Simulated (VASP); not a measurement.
# Core-hole spectrum of SnP, part 2 of 2

Aim: an X-ray absorption edge of SnP by the supercell core-hole method. The cell has space group Fm-3m, a computed entry that need not be the common form of this compound. The start is a computed cell from the Materials Project.

VASP 6.6.1, plane waves and PAW; the level of theory is named at each step.

So far. Step 3 (K edge, Wyckoff site Sn b, full hole, excited electron …): The smoothed xx curve reaches a tenth of its top at about 29014 eV.

## Step 4: K edge, Wyckoff site Sn b, no hole

This step: supercell core-hole method, LDA, no hole; plane waves and PAW (Sn_d, Sn_d, P) (VASP 6.6.1).

With CLZ = 0 the final states feel no hole, which shows what the hole does. NBANDS covers the range above the edge.

File INCAR:

```
SYSTEM = SnP
PREC = Accurate
ENCUT = 400
EDIFF = 1E-06
NELM = 100
ISMEAR = 0
SIGMA = 0.05
LREAL = .FALSE.
ALGO = Normal
GGA = CA
NBANDS = 136
LWAVE = .FALSE.
LCHARG = .FALSE.
KPAR = 8
ICORELEVEL = 2
CLNT = 1
CLN = 1
CLL = 0
CLZ = 0
CH_LSPEC = .TRUE.
CH_NEDOS = 1500
CH_SIGMA = 1
```

File POSCAR:

```
SnP
1.0
    0.0000000000      0.0000000000      5.5586726946
    5.5586726946      0.0000000000      0.0000000000
    0.0000000000      5.5586726946      0.0000000000
Sn Sn P
1 3 4
Direct
    0.5000000000      0.5000000000      0.5000000000
    0.5000000000      0.0000000000      0.0000000000
    0.0000000000      0.0000000000      0.5000000000
    0.0000000000      0.5000000000      0.0000000000
    0.0000000000      0.0000000000      0.0000000000
    0.0000000000      0.5000000000      0.5000000000
    0.5000000000      0.5000000000      0.0000000000
    0.5000000000      0.0000000000      0.5000000000
```

File KPOINTS:

```
Automatic mesh
0
Gamma
4 4 4
0 0 0
```

The projector-augmented-wave data sets are Sn_d, Sn_d and P (PBE family, release 64).

Launch:

```sh
$ mpirun -np 8 vasp_std
```

Output:

```text
[... set-up lines as in an earlier step ...]
 entering main loop
       N       E                     dE             d eps       ncg     rms          rms(c)
DAV:   1     0.710890672385E+03    0.71089E+03   -0.18691E+04  3472   0.652E+02
DAV:   2     0.884195997585E+02   -0.62247E+03   -0.54846E+03  2720   0.242E+02
DAV:   3    -0.368058673797E+02   -0.12523E+03   -0.12070E+03  3120   0.771E+01
DAV:   4    -0.432965189211E+02   -0.64907E+01   -0.64615E+01  3208   0.184E+01
DAV:   5    -0.434185955639E+02   -0.12208E+00   -0.12204E+00  3408   0.265E+00    0.629E+00
DAV:   6    -0.427347957467E+02    0.68380E+00   -0.97685E-02  4024   0.295E+00    0.370E+00
DAV:   7    -0.426893439993E+02    0.45452E-01   -0.10373E-01  4016   0.918E-01    0.139E+00
DAV:   8    -0.426824821380E+02    0.68619E-02   -0.13914E-02  3456   0.345E-01    0.236E-01
DAV:   9    -0.426823616090E+02    0.12053E-03   -0.11602E-03  3392   0.673E-02    0.111E-01
DAV:  10    -0.426823860423E+02   -0.24433E-04   -0.84257E-05  3816   0.169E-02    0.223E-02
DAV:  11    -0.426823827397E+02    0.33027E-05   -0.69673E-06  3408   0.146E-02    0.298E-03
DAV:  12    -0.426823827915E+02   -0.51823E-07   -0.11064E-06  2832   0.294E-03
   1 F= -.42682383E+02 E0= -.42677562E+02  d E =-.964153E-02
 Starting Core_Hole_Spec
 Ending Core_Hole_Spec
```

It took 14 s on 8 MPI ranks of Intel Xeon 6975P-C (Granite Rapids), shared host; peak memory 2 GiB; 98 s of CPU time.

OUTCAR, selected parts (step 4):

```text
The static configuration has the point symmetry O_h .

 Found     10 irreducible k-points:

   NELECT =      76.0000    total number of electrons

 the core state eigenenergies are
   1-  1s -28995.3083  2s  -4366.7738  2p  -3918.4000  3s   -832.9084  3p   -686.4567
       3d   -461.1806  4s   -121.6539  4p    -77.4126
   2-  1s -28995.3083  2s  -4366.7738  2p  -3918.4000  3s   -832.9084  3p   -686.4567
       3d   -461.1806  4s   -121.6539  4p    -77.4126
   3-  1s -28995.3083  2s  -4366.7738  2p  -3918.4000  3s   -832.9084  3p   -686.4567
       3d   -461.1806  4s   -121.6539  4p    -77.4126
   4-  1s -28995.3083  2s  -4366.7738  2p  -3918.4000  3s   -832.9084  3p   -686.4567
       3d   -461.1806  4s   -121.6539  4p    -77.4126
   5-  1s  -2070.2839  2s   -160.4307  2p   -110.9064
   6-  1s  -2070.2839  2s   -160.4307  2p   -110.9064
   7-  1s  -2070.2839  2s   -160.4307  2p   -110.9064
   8-  1s  -2070.2839  2s   -160.4307  2p   -110.9064

 E-fermi :   7.7703

 k-point     1 :       0.0000    0.0000    0.0000
  band No.  band energies     occupation
    ...
     36       4.3294      2.00000
     37       5.9327      2.00000
     38       6.5296      2.00000
     39       6.5296      2.00000
     40       6.5296      2.00000
     41      10.3581      0.00000
     42      10.3581      0.00000
     43      10.3581      0.00000
     44      13.6315      0.00000
     45      13.6315      0.00000
    ...

 k-point     2 :       0.2500    0.0000    0.0000
  band No.  band energies     occupation
    ...
     35       4.5800      2.00000
     36       6.1035      2.00000
     37       6.1035      2.00000
     38       6.1766      2.00000
     39       6.1766      2.00000
     40       8.5883      0.00000
     41      10.6197      0.00000
     42      10.8720      0.00000
     43      11.3448      0.00000
     44      11.3448      0.00000
    ...

  Total       -3.6063606     -3.6063606     -3.6063606      0.0000000      0.0000000      0.0000000
  in kB      -33.6408085    -33.6408085    -33.6408085      0.0000000      0.0000000      0.0000000
  external PRESSURE =     -33.6408085 kB  Pullay stress =       0.0000000 kB

  FREE ENERGIE OF THE ION-ELECTRON SYSTEM (eV)
  ---------------------------------------------------
  free  energy   TOTEN  =       -42.6823827915 eV

  energy  without entropy=      -42.6727412609  energy(sigma->0) =      -42.67756203

[... 9 parts as in an earlier step ...]

[... 4 further parts left out ...]
```

This step gave:

| Item | Value |
| --- | --- |
| free energy (TOTEN) | -42.68 eV |
| energy at zero smearing | -42.68 eV |
| Fermi energy | 7.770 eV |
| pressure | -3.364 GPa |

Smoothed further by a Gaussian, to a width of roughly 2 to 2.4 eV in all; heights scale with one over the cell volume; the energy axis is the program's own, and the fall at its high end is where NBANDS ends. The imaginary dielectric function times 10^5, xx by photon energy:

| photon energy (eV) | imaginary dielectric function times 10^5, xx |
| --- | --- |
| 29012.3 | 5.0e-6 |
| 29014.3 | 2.7e-4 |
| 29016.3 | 0.00299 |
| 29018.3 | 0.00532 |
| 29020.3 | 0.00492 |
| 29022.2 | 0.00567 |
| 29024.2 | 0.00377 |
| 29026.2 | 0.00338 |
| 29028.2 | 0.00291 |
| 29030.2 | 0.00274 |
| 29032.1 | 0.00313 |
| 29034.1 | 0.00354 |
| 29036.1 | 0.00287 |
| 29038.1 | 0.00178 |
| 29040.0 | 0.00145 |
| 29042.0 | 0.00293 |
| 29044.0 | 0.00441 |
| 29046.0 | 0.00242 |
| 29048.0 | 3.9e-4 |
| 29049.9 | 1.4e-5 |
| 29051.9 | 0 |
| 29053.9 | 0 |
| 29055.9 | 0 |

The smoothed xx curve reaches a tenth of its top at about 29015 eV.

## Step 5: Summary

This step: supercell core-hole method, LDA; plane waves and PAW (VASP 6.6.1).

Derived from the runs above.

Core-hole runs:

| site | hole | cost (core minutes) |
| --- | --- | --- |
| Sn b | full hole, excited electron kept | 2.13 |
| Sn b | no hole | 1.92 |

## Step 6: What came out

```yaml
k_edge_of_sn_b_full_hole_excited_electron_kept: xx reaches a tenth of its top at 29013.93 eV on the program's axis; share within the next 5 eV of the next 20 eV: 30 %
k_edge_of_sn_b_no_hole: xx reaches a tenth of its top at 29014.52 eV on the program's axis; share within the next 5 eV of the next 20 eV: 24 %
```

**Reading.** The Sn K edge, for light polarised along x, reaches a tenth of its top at 29013.93 eV on the program's axis. That mark passes over any weaker pre-edge, and only dipole transitions enter. The electron from the core stays in the cell and fills some of the lowest empty states. Whether the program still counts those as final states wasn't checked, so features at and just under the onset are in doubt. Share of the first 20 eV of absorption, for light polarised along x, that lies within 5 eV of each run's own onset: 24 % with no hole and 30 % with full hole, excited electron kept. The hole draws weight to the edge. One site of the element was run (Wyckoff letter b). With 8 atoms and a 4×4×4 mesh the peak shapes still carry the imprint of the mesh, and the holes are close enough to feel one another. The fall at the high end is where NBANDS ends. The other core electrons stay frozen, so neither the program's energy axis nor the change of TOTEN is an excitation energy; spectra are aligned at the onset when set beside measurement. The given cell is kept, although it stands at -3.4 GPa at LDA and ENCUT = 400 eV, which holds the mismatch of the given cell with this functional, any error of the entry itself and any basis-set error. Not tabulated here, as repeats of values shown or as unfit to read for their mesh, reference level or band range: core levels (K edge).

[Lines on the potential files, build, host, timing and source positions are cut from VASP's logs without a mark.]

[Logs are printed without paths, hosts, clocks, repeated set-up lines and the standing remarks that a program may print on its own settings, such as how far it seeks lower states.]

[Hosts, paths, dates, database ids (printed as entryN), source tags and the programs' standing remarks are cut or masked in the printed files.]
